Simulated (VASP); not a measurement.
# CrB2 (P6/mmm) in VASP: single point with PBE

Aim: the single point of CrB2 with PBE.

Everything below comes from runs of VASP 6.6.1. Logs are shortened: lines on timing, memory, paths and dates and some standing lists are left out, and cuts for length are marked.

### 1 Starting point

The structure is hexagonal, space group P6/mmm (No. 191). The conventional cell has a = 2.958 Å, b = 2.958 Å, c = 3.029 Å, α = 90.00°, β = 90.00°, γ = 120.00°. Around Cr (site symmetry 6/mmm) lie 12 B at 2.28 Å. B (site symmetry -6m2) has 3 B at 1.71 Å as nearest neighbours.

### 2 Single point, PBE, collinear spin, typed start

The input, INCAR:

```
SYSTEM = CrB2
ALGO     = Normal         ! electronic algorithm
EDIFF    = 1E-6           ! SCF threshold, eV
ENCUT    = 520            ! plane-wave cutoff, eV
GGA      = PE             ! functional
ISIF     = 2              ! what is computed and relaxed
ISMEAR   = 0              ! smearing method
ISPIN    = 2              ! spin polarisation
LASPH    = .True.         ! aspherical terms in the spheres
LCHARG   = .False.        ! write CHGCAR
LMAXMIX  = 4              ! l up to which the mixer works
LORBIT   = 11             ! projections on sites
LREAL    = .False.        ! projectors in reciprocal space
LWAVE    = .False.        ! write WAVECAR
MAGMOM   = 1.33 0 0       ! initial moments
NBANDS   = 20             ! bands
NELM     = 150            ! most SCF steps
PREC     = Accurate       ! precision mode
SIGMA    = 0.1            ! smearing width, eV
```

The input, KPOINTS:

```
k-points
0
Gamma
  18 18 16
  0 0 0
```

The input, POSCAR:

```
CrB2
1.0
    2.9583298235      0.0000000000      0.0000000000
   -1.4791649117      2.5619887800      0.0000000000
    0.0000000000      0.0000000000      3.0293907924
Cr B
1 2
Direct
    0.0000000000      0.0000000000      0.0000000000
    0.3333333333      0.6666666667      0.5000000000
    0.6666666667      0.3333333333      0.5000000000
```

Potentials or basis: VASP PAW PBE potentials, release 64 (Cr_pv, B).

Command:

```
$ cat potpaw_PBE.64/Cr_pv/POTCAR potpaw_PBE.64/B/POTCAR > POTCAR
$ mpirun -np 1 vasp_std > vasp.out
```

OUTCAR:

```text
SYSTEM = CrB2
   EDIFF = 1E-6
   ENCUT = 520
   GGA = PE
   ISIF = 2
   ISMEAR = 0
   ISPIN = 2
   LASPH = .True.
   LORBIT = 11
   LREAL = .False.
   NELM = 150
   PREC = Accurate

 ion  position               nearest neighbor table
   1  0.000  0.000  0.000-   2 2.28   3 2.28   2 2.28   3 2.28   3 2.28   3 2.28   2 2.28   2 2.28
                             3 2.28   3 2.28   2 2.28   2 2.28
   2  0.333  0.667  0.500-   3 1.71   3 1.71   3 1.71   1 2.28   1 2.28   1 2.28   1 2.28   1 2.28
                             1 2.28
   3  0.667  0.333  0.500-   2 1.71   2 1.71   2 1.71   1 2.28   1 2.28   1 2.28   1 2.28   1 2.28
                             1 2.28

  LATTYP: Found a hexagonal cell.
 ALAT       =     2.9583298235
 C/A-ratio  =     1.0240206377

  Lattice vectors:

 A1 = (   2.9583298235,   0.0000000000,   0.0000000000)
 A2 = (  -1.4791649117,   2.5619887800,   0.0000000000)
 A3 = (   0.0000000000,   0.0000000000,   3.0293907924)

Analysis of symmetry for initial positions (statically):
=====================================================================
 Subroutine PRICEL returns:
 Original cell was already a primitive cell.

 Routine SETGRP: Setting up the symmetry group for a
 hexagonal supercell.

 Subroutine GETGRP returns: Found 24 space group operations
 (whereof 24 operations were pure point group operations)
 out of a pool of 24 trial point group operations.

The static configuration has the point symmetry D_6h.

Analysis of symmetry for dynamics (positions and initial velocities):
=====================================================================
 Subroutine PRICEL returns:
 Original cell was already a primitive cell.

 Routine SETGRP: Setting up the symmetry group for a
 hexagonal supercell.

 Subroutine GETGRP returns: Found 24 space group operations
 (whereof 24 operations were pure point group operations)
 out of a pool of 24 trial point group operations.

The dynamic configuration has the point symmetry D_6h.

Analysis of structural, dynamic, and magnetic symmetry:
=====================================================================
 Subroutine PRICEL returns:
 Original cell was already a primitive cell.

 Routine SETGRP: Setting up the symmetry group for a
 hexagonal supercell.

 Subroutine GETGRP returns: Found 24 space group operations
 (whereof 24 operations were pure point group operations)
 out of a pool of 24 trial point group operations.

The overall configuration has the point symmetry D_6h.

 Subroutine INISYM returns: Found 24 space group operations
 (whereof 24 operations are pure point group operations),
[... 125 lines left out ...]
   AEXX    =    0.0000 exact exchange contribution
   IVDW    =     0    specifies the selected vdW correction
   LEPSILON=     F    determine dielectric tensor
   LRPA    =     F    only Hartree local field effects (RPA)
 spin polarized calculation
 Gauss-broadening in eV      SIGMA  =   0.10
  energy-cutoff  :      520.00
  volume of cell :       22.96
 maximum number of plane-waves:       648
 NGX is ok and might be reduce to    24
   NGX = 11   NGY = 11   NGZ = 11

 number of electron      17.9999988 magnetization       1.0930472

 Free energy of the ion-electron system (eV)
  ---------------------------------------------------
  ext. energy  EPLUGINS =         0.00000000
  ---------------------------------------------------
  free energy    TOTEN  =       -23.96717705 eV

  energy without entropy =      -23.95652575  energy(sigma->0) =      -23.96185140

 E-fermi :  10.6135     XC(G=0): -13.3145

 val. band max:       10.6122658525   @ k =   0.3889   0.0556   0.0625
 cond. band min:      10.6147359684   @ k =   0.5000   0.0000   0.1250
 fundamental gap:      0.0024701159
 Fermi energy:        10.6135197882

 spin component 1

 k-point     1 :       0.0000    0.0000    0.0000
  band No.  band energies     occupation
      1     -33.3911      1.00000
      2     -33.2647      1.00000
      3     -33.2647      1.00000
      4      -4.2819      1.00000
      5       6.6496      1.00000
      6       6.6496      1.00000
[... 541 lines left out ...]
     19      26.6608      0.00000
     20      28.2230      0.00000

 [... further k-points ...]

 spin component 2

 k-point     1 :       0.0000    0.0000    0.0000
  band No.  band energies     occupation
      1     -32.2018      1.00000
      2     -32.2018      1.00000
      3     -32.0854      1.00000
      4      -4.2249      1.00000
      5       7.0338      1.00000
      6       7.0338      1.00000
[... 541 lines left out ...]
     19      26.9722      0.00000
     20      28.4890      0.00000

 [... further k-points ...]

------------------------ aborting loop because EDIFF is reached ----------------------------------------

  FORCE on cell =-STRESS in cart. coord.  units (eV):
  Direction    XX          YY          ZZ          XY          YZ          ZX
  --------------------------------------------------------------------------------------
  -------------------------------------------------------------------------------------
  Total        0.0513867      0.0513867      0.0011918      0.0000000     -0.0000000     -0.0000000
  in kB        3.5857690      3.5857690      0.0831616      0.0000000     -0.0000000     -0.0000000
  external PRESSURE =       2.4182332 kB  Pullay stress =       0.0000000 kB

 VOLUME and BASIS-vectors are now :
 -----------------------------------------------------------------------------
  energy-cutoff  :      520.00
  volume of cell :       22.96
      direct lattice vectors                 reciprocal lattice vectors
     2.958329824  0.000000000  0.000000000     0.338028570  0.195160886  0.000000000
    -1.479164912  2.561988780  0.000000000     0.000000000  0.390321772  0.000000000
     0.000000000  0.000000000  3.029390792     0.000000000  0.000000000  0.330099373

 POSITION                                       TOTAL-FORCE (eV/Angst)
 -----------------------------------------------------------------------------------
      0.00000      0.00000      0.00000        -0.000000      0.000000      0.000000
     -0.00000      1.70799      1.51470        -0.000000      0.000000      0.000000
      1.47916      0.85400      1.51470         0.000000      0.000000     -0.000000
 -----------------------------------------------------------------------------------
    total drift:                               -0.000000      0.000000      0.000000

  FREE ENERGIE OF THE ION-ELECTRON SYSTEM (eV)
  ---------------------------------------------------
  free  energy   TOTEN  =       -23.9671770524 eV

  energy  without entropy=      -23.9565257540  energy(sigma->0) =      -23.96185140

 total charge

# of ion       s       p       d       tot
------------------------------------------
    1        0.280   6.357   4.381  11.018
    2        0.691   1.357   0.000   2.048
    3        0.691   1.357   0.000   2.048
--------------------------------------------------
tot          1.661   9.071   4.381  15.114

 magnetization (x)

# of ion       s       p       d       tot
------------------------------------------
    1        0.007   0.008   1.087   1.102
    2       -0.003  -0.011   0.000  -0.014
    3       -0.003  -0.011   0.000  -0.014
--------------------------------------------------
tot         -0.000  -0.014   1.087   1.073
```

OSZICAR:

```text
N       E                     dE             d eps       ncg     rms          rms(c)
DAV:   1     0.131102871957E+03    0.13110E+03   -0.87898E+03 26720   0.946E+02
DAV:   2    -0.252688132610E+02   -0.15637E+03   -0.14804E+03 28092   0.290E+02
DAV:   3    -0.302371605162E+02   -0.49683E+01   -0.48933E+01 30684   0.552E+01
DAV:   4    -0.302671337552E+02   -0.29973E-01   -0.29948E-01 30312   0.436E+00
DAV:   5    -0.302673085095E+02   -0.17475E-03   -0.17475E-03 30240   0.333E-01    0.241E+01
DAV:   6    -0.291683163082E+02    0.10990E+01   -0.53942E+01 29840   0.689E+01    0.207E+01
DAV:   7    -0.241350809481E+02    0.50332E+01   -0.23499E+01 28356   0.497E+01    0.487E+00
DAV:   8    -0.239315881387E+02    0.20349E+00   -0.56493E-01 29584   0.651E+00    0.179E+00
DAV:   9    -0.239550622145E+02   -0.23474E-01   -0.82803E-02 29064   0.189E+00    0.149E+00
DAV:  10    -0.239606990914E+02   -0.56369E-02   -0.84001E-03 30124   0.755E-01    0.924E-01
DAV:  11    -0.239654654407E+02   -0.47663E-02   -0.11223E-02 29920   0.658E-01    0.461E-01
DAV:  12    -0.239660934042E+02   -0.62796E-03   -0.80920E-04 30360   0.203E-01    0.321E-01
DAV:  13    -0.239670136521E+02   -0.92025E-03   -0.11167E-03 29132   0.324E-01    0.145E-01
DAV:  14    -0.239671103191E+02   -0.96667E-04   -0.16628E-04 29680   0.871E-02    0.754E-02
DAV:  15    -0.239671605219E+02   -0.50203E-04   -0.50567E-05 29440   0.618E-02    0.427E-02
DAV:  16    -0.239671751225E+02   -0.14601E-04   -0.28602E-05 30616   0.513E-02    0.128E-02
DAV:  17    -0.239671768527E+02   -0.17302E-05   -0.50916E-06 28160   0.152E-02    0.501E-03
DAV:  18    -0.239671770524E+02   -0.19968E-06   -0.99236E-07 15596   0.617E-03
   1 F= -.23967177E+02 E0= -.23961851E+02  d E =-.106513E-01  mag=     1.0926
```

stdout:

```text
POSCAR found type information on POSCAR CrB
 POSCAR found :  2 types and       3 ions
 scaLAPACK will be used
 LDA part: xc-table for (Slater+PW92), standard interpolation
 POSCAR, INCAR and KPOINTS ok, starting setup
 FFT: planning ... GRIDC
 FFT: planning ... GRID_SOFT
 FFT: planning ... GRID
 WAVECAR not read
 entering main loop
```

Run time: 1.7 min. Hardware: 1 thread of Intel Xeon 6975P-C (Granite Rapids), shared host; peak memory 0.34 GiB.

What came out:

| Quantity | Value |
| --- | --- |
| Free energy | -23.9672 eV |
| Pressure | 0.2 GPa |
| Band gap on the k mesh | none (metal or under the smearing width) |
| Net moment | 1.09 μB per cell |
| Site moments | Cr +1.10; B -0.01 μB |
| Valence electrons inside the program's atomic spheres | Cr 11.02; B 2.05 |

Caveat: a cell with one magnetic atom can't hold antiferromagnetic order, which such compounds often take.
